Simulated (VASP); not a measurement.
# CuS (Fm-3m) in VASP: single point with PBEsol

Aim: the single point of CuS with PBEsol.

Everything below comes from runs of VASP 6.6.1. Logs are shortened: lines on timing, memory, paths and dates and some standing lists are left out, and cuts for length are marked.

### Step 1. The cell of the first run

Symmetry: Fm-3m, No. 225, cubic system. The conventional cell has a = 4.880 Å, b = 4.880 Å, c = 4.880 Å, α = 90.00°, β = 90.00°, γ = 90.00°. Cu (site symmetry m-3m) has 6 S at 2.44 Å within 3.2 Å. Within 3.2 Å of S (site symmetry m-3m) lie 6 Cu at 2.44 Å.

### Step 2. Single point, PBEsol

Input file INCAR:

```
SYSTEM = CuS
  ALGO = Normal
  EDIFF = 1E-7
  ENCUT = 520
  GGA = PS
  ISIF = 2
  ISMEAR = 1
  LASPH = .True.
  LCHARG = .True.
  LELF = .True.
  LREAL = .False.
  LVHAR = .True.
  LWAVE = .False.
  NBANDS = 16
  NELM = 100
  PREC = Accurate
  SIGMA = 0.1
```

Input file KPOINTS:

```
k-points
0
Gamma
  12 12 12
  0 0 0
```

Input file POSCAR:

```
CuS
1.0
    0.0000000000      2.4399030000      2.4399030000
    2.4399030000      0.0000000000      2.4399030000
    2.4399030000      2.4399030000      0.0000000000
Cu S
1 1
Direct
    0.0000000000      0.0000000000      0.0000000000
    0.5000000000      0.5000000000      0.5000000000
```

Potentials or basis: VASP PAW PBE potentials, release 64 (Cu, S).

The run is started by

```sh
cat potpaw_PBE.64/Cu/POTCAR potpaw_PBE.64/S/POTCAR > POTCAR
mpirun -np 1 vasp_std > vasp.out
```

OUTCAR:

```text
SYSTEM = CuS
   EDIFF = 1E-7
   ENCUT = 520
   GGA = PS
   ISIF = 2
   ISMEAR = 1
   LASPH = .True.
   LREAL = .False.
   NELM = 100
   PREC = Accurate

 ion  position               nearest neighbor table
   1  0.000  0.000  0.000-   2 2.44   2 2.44   2 2.44   2 2.44   2 2.44   2 2.44
   2  0.500  0.500  0.500-   1 2.44   1 2.44   1 2.44   1 2.44   1 2.44   1 2.44

  LATTYP: Found a face centered cubic cell.
 ALAT       =     4.8798060000

  Lattice vectors:

 A1 = (   0.0000000000,   2.4399030000,   2.4399030000)
 A2 = (   2.4399030000,   0.0000000000,   2.4399030000)
 A3 = (   2.4399030000,   2.4399030000,   0.0000000000)

Analysis of symmetry for initial positions (statically):
=====================================================================
 Subroutine PRICEL returns:
 Original cell was already a primitive cell.

 Routine SETGRP: Setting up the symmetry group for a
 face centered cubic supercell.

 Subroutine GETGRP returns: Found 48 space group operations
 (whereof 48 operations were pure point group operations)
 out of a pool of 48 trial point group operations.

The static configuration has the point symmetry O_h .

Analysis of symmetry for dynamics (positions and initial velocities):
=====================================================================
 Subroutine PRICEL returns:
 Original cell was already a primitive cell.

 Routine SETGRP: Setting up the symmetry group for a
 face centered cubic supercell.

 Subroutine GETGRP returns: Found 48 space group operations
 (whereof 48 operations were pure point group operations)
 out of a pool of 48 trial point group operations.

The dynamic configuration has the point symmetry O_h .

 Subroutine INISYM returns: Found 48 space group operations
 (whereof 48 operations are pure point group operations),
 and found     1 'primitive' translations

----------------------------------------------------------------------------------------

                                     Primitive cell

  volume of cell :      29.0501

  direct lattice vectors                    reciprocal lattice vectors
     0.000000000  2.439903000  2.439903000    -0.204926179  0.204926179  0.204926179
     2.439903000  0.000000000  2.439903000     0.204926179 -0.204926179  0.204926179
     2.439903000  2.439903000  0.000000000     0.204926179  0.204926179 -0.204926179

  length of vectors
     3.450543913  3.450543913  3.450543913     0.354942555  0.354942555  0.354942555

  position of ions in fractional coordinates (direct lattice)
     0.000000000  0.000000000  0.000000000
     0.500000000  0.500000000  0.500000000

  ion indices of the primitive-cell ions
   primitive index   ion index
                 1           1
                 2           2

----------------------------------------------------------------------------------------

 KPOINTS: k-points

Automatic generation of k-mesh.
 Grid dimensions read from file:
 generate k-points for:   12   12   12

 Generating k-lattice:

  Cartesian coordinates                     Fractional coordinates (reciprocal lattice)
    -0.017077182  0.017077182  0.017077182     0.083333333  0.000000000  0.000000000
     0.017077182 -0.017077182  0.017077182     0.000000000  0.083333333  0.000000000
     0.017077182  0.017077182 -0.017077182     0.000000000  0.000000000  0.083333333

  Length of vectors
     0.029578546  0.029578546  0.029578546

  Shift w.r.t. Gamma in fractional coordinates (k-lattice)
     0.000000000  0.000000000  0.000000000

 Subroutine IBZKPT returns following result:
 ===========================================

 Found     72 irreducible k-points:

 Following reciprocal coordinates:
            Coordinates               Weight
  0.000000  0.000000  0.000000      1.000000
  0.083333  0.000000  0.000000      8.000000
  0.166667  0.000000  0.000000      8.000000
  0.250000  0.000000  0.000000      8.000000
  0.333333  0.000000  0.000000      8.000000
  0.416667  0.000000  0.000000      8.000000
[... 16 lines left out ...]
  0.500000  0.166667  0.000000     24.000000
 -0.416667  0.166667  0.000000     24.000000
 [... further k-points ...]
   k-points           NKPTS =     72   k-points in BZ     NKDIM =     72   number of bands    NBANDS=     16
   number of dos      NEDOS =    301   number of ions     NIONS =      2
   total plane-waves  NPLWV =  21952
   dimension x,y,z NGX =    28 NGY =   28 NGZ =   28
   dimension x,y,z NGXF=    56 NGYF=   56 NGZF=   56
   ions per type =               1   1
   NGX,Y,Z   is equivalent  to a cutoff of  13.49, 13.49, 13.49 a.u.
   NGXF,Y,Z  is equivalent  to a cutoff of  26.98, 26.98, 26.98 a.u.
 SYSTEM =  CuS
   PREC   = accura    normal or accurate (medium, high low for compatibility)
   ISTART =      0    job   : 0-new  1-cont  2-samecut
   ICHARG =      2    charge: 1-file 2-atom 10-const
   ISPIN  =      1    spin polarized calculation?
   LNONCOLLINEAR =      F non collinear calculations
   LSORBIT =      F    spin-orbit coupling
   LASPH  =      T    aspherical Exc in radial PAW
   ENCUT  =  520.0 eV  38.22 Ry    6.18 a.u.   6.42  6.42  6.42*2*pi/ulx,y,z
   NELM   =    100;   NELMIN=  2; NELMDL= -5     # of ELM steps
   EDIFF  = 0.1E-06   stopping-criterion for ELM
   LREAL  =      F    real-space projection
   EDIFFG = 0.1E-05   stopping-criterion for IOM
   NSW    =      0    number of steps for IOM
   IBRION =     -1    ionic relax: 0-MD 1-quasi-New 2-CG
   NFREE  =      0    steps in history (QN), initial steepest desc. (CG)
   ISIF   =      2    stress and relaxation
   ISYM   =      2    0-nonsym 1-usesym 2-fastsym
   POTIM  = 0.5000    time-step for ionic-motion
   TEBEG  =    0.0;   TEEND  =   0.0 temperature during run
   PSTRESS=    0.0 pullay stress
   NELECT =      17.0000    total number of electrons
   NUPDOWN=      -1.0000    fix difference up-down
   EMIN   =  10.00;   EMAX   =-10.00  energy-range for DOS
   EFERMI =   0.00;   METHOD = LEGACY
   ISMEAR =     1;   SIGMA  =   0.10  broadening in eV -4-tet -1-fermi 0-gaus
   EFERMI_NEDOS =   21; number of points for ismear=-14 and -15
   IALGO  =     38    algorithm
   IMIX   =      4    mixing-type and parameters
     AMIX     =   0.40;   BMIX     =  1.00
     AMIX_MAG =   1.60;   BMIX_MAG =  1.00
  volume/ion in A,a.u.               =      14.53        98.02
  Fermi-wavevector in a.u.,A,eV,Ry     =   1.369331  2.587661 25.511857  1.875069
  Thomas-Fermi vector in A             =   2.495216
   LORBIT       =      0    0 simple, 1 ext, 2 COOP (PROOUT), +10 PAW based schemes
   GGA     = PS    functional components
   LHFCALC =     F    Hartree Fock is set to
   AEXX    =    0.0000 exact exchange contribution
   IVDW    =     0    specifies the selected vdW correction
   LEPSILON=     F    determine dielectric tensor
   LRPA    =     F    only Hartree local field effects (RPA)
 non-spin polarized calculation
 Methfessel and Paxton  Order N= 1 SIGMA  =   0.10
  energy-cutoff  :      520.00
  volume of cell :       29.05
 maximum number of plane-waves:       817
 NGX is ok and might be reduce to    28
   NGX = 13   NGY = 13   NGZ = 13

 number of electron      16.9999986 magnetization

 Free energy of the ion-electron system (eV)
  ---------------------------------------------------
  ext. energy  EPLUGINS =         0.00000000
  ---------------------------------------------------
  free energy    TOTEN  =        -8.97169202 eV

  energy without entropy =       -8.97083885  energy(sigma->0) =       -8.97140763

 E-fermi :   6.7003     XC(G=0): -11.5901

 val. band max:        6.6873881584   @ k =   0.3333   0.1667   0.0000
 cond. band min:       6.7127373687   @ k =   0.3333   0.0833   0.0000
 fundamental gap:      0.0253492102
 Fermi energy:         6.7003284111

 k-point     1 :       0.0000    0.0000    0.0000
  band No.  band energies     occupation
      1      -8.0415      2.00000
      2       3.8020      2.00000
      3       3.8020      2.00000
      4       3.8514      2.00000
      5       3.8514      2.00000
      6       3.8514      2.00000
[... 8 lines left out ...]
     15      19.9127      0.00000
     16      19.9127      0.00000

 k-point     2 :       0.0833    0.0000    0.0000
  band No.  band energies     occupation
      1      -7.9495      2.00000
      2       3.6585      2.00000
      3       3.6585      2.00000
      4       3.7342      2.00000
      5       3.8730      2.00000
      6       3.8730      2.00000
[... 8 lines left out ...]
     15      18.6073      0.00000
     16      20.0353      0.00000

 k-point     3 :       0.1667    0.0000    0.0000
  band No.  band energies     occupation
      1      -7.6818      2.00000
      2       3.1576      2.00000
      3       3.3303      2.00000
      4       3.3303      2.00000
      5       3.9483      2.00000
      6       3.9483      2.00000
[... 8 lines left out ...]
     15      17.9820      0.00000
     16      19.8060      0.00000

 k-point     4 :       0.2500    0.0000    0.0000
  band No.  band energies     occupation
      1      -7.2666      2.00000
      2       2.0286      2.00000
      3       2.9812      2.00000
      4       2.9812      2.00000
      5       4.0553      2.00000
      6       4.0553      2.00000
[... 8 lines left out ...]
     15      18.5460      0.00000
     16      19.5609      0.00000
[... 324 lines left out ...]
 k-point    22 :       0.4167    0.1667    0.0000
  band No.  band energies     occupation
      1      -6.4087      2.00000
      2       0.6847      2.00000
      3       2.4447      2.00000
      4       2.8081      2.00000
      5       4.0695      2.00000
      6       4.2628      2.00000
[... 8 lines left out ...]
     15      21.6119      0.00000
     16      22.4440      0.00000

 k-point    23 :       0.5000    0.1667    0.0000
  band No.  band energies     occupation
      1      -6.0683      2.00000
      2       0.1080      2.00000
      3       2.2542      2.00000
      4       2.5997      2.00000
      5       4.1857      2.00000
      6       4.3005      2.00000
[... 8 lines left out ...]
     15      21.6530      0.00000
     16      23.3548      0.00000

 k-point    24 :      -0.4167    0.1667    0.0000
  band No.  band energies     occupation
      1      -6.0090      2.00000
      2       0.0028      2.00000
      3       2.2417      2.00000
      4       2.5031      2.00000
      5       4.2605      2.00000
      6       4.2719      2.00000
[... 8 lines left out ...]
     15      20.7901      0.00000
     16      22.9169      0.00000

 [... further k-points ...]
[... 5 lines left out ...]
  --------------------------------------------------------------------------------------
  -------------------------------------------------------------------------------------
  Total       -0.9030788     -0.9030788     -0.9030788     -0.0000000     -0.0000000      0.0000000
  in kB      -49.8067875    -49.8067875    -49.8067875     -0.0000000     -0.0000000      0.0000000
  external PRESSURE =     -49.8067875 kB  Pullay stress =       0.0000000 kB

 VOLUME and BASIS-vectors are now :
 -----------------------------------------------------------------------------
  energy-cutoff  :      520.00
  volume of cell :       29.05
      direct lattice vectors                 reciprocal lattice vectors
     0.000000000  2.439903000  2.439903000    -0.204926179  0.204926179  0.204926179
     2.439903000  0.000000000  2.439903000     0.204926179 -0.204926179  0.204926179
     2.439903000  2.439903000  0.000000000     0.204926179  0.204926179 -0.204926179

 POSITION                                       TOTAL-FORCE (eV/Angst)
 -----------------------------------------------------------------------------------
      0.00000      0.00000      0.00000         0.000000      0.000000      0.000000
      2.43990      2.43990      2.43990         0.000000      0.000000     -0.000000
 -----------------------------------------------------------------------------------
    total drift:                               -0.000000      0.000000      0.000000

  FREE ENERGIE OF THE ION-ELECTRON SYSTEM (eV)
  ---------------------------------------------------
  free  energy   TOTEN  =        -8.9716920210 eV

  energy  without entropy=       -8.9708388485  energy(sigma->0) =       -8.97140763
```

It took 37 s on 1 thread of AMD EPYC 7R13 (Zen 3), shared host; peak memory 0.15 GiB.

Results:

- Free energy: -8.9717 eV
- Pressure: -5.0 GPa
- Band gap on the k mesh: zero (an odd number of electrons rules out a gap without spin polarisation)

Caveat: the cell stands under tension; the PAW data sets were made with another functional, which shifts forces and pressure a little. With open d or f shells a metallic result of PBEsol can be an artefact of self-interaction; +U or a hybrid may open a gap.

The gap in the log of VASP goes by the Fermi energy; the results here count the filled bands.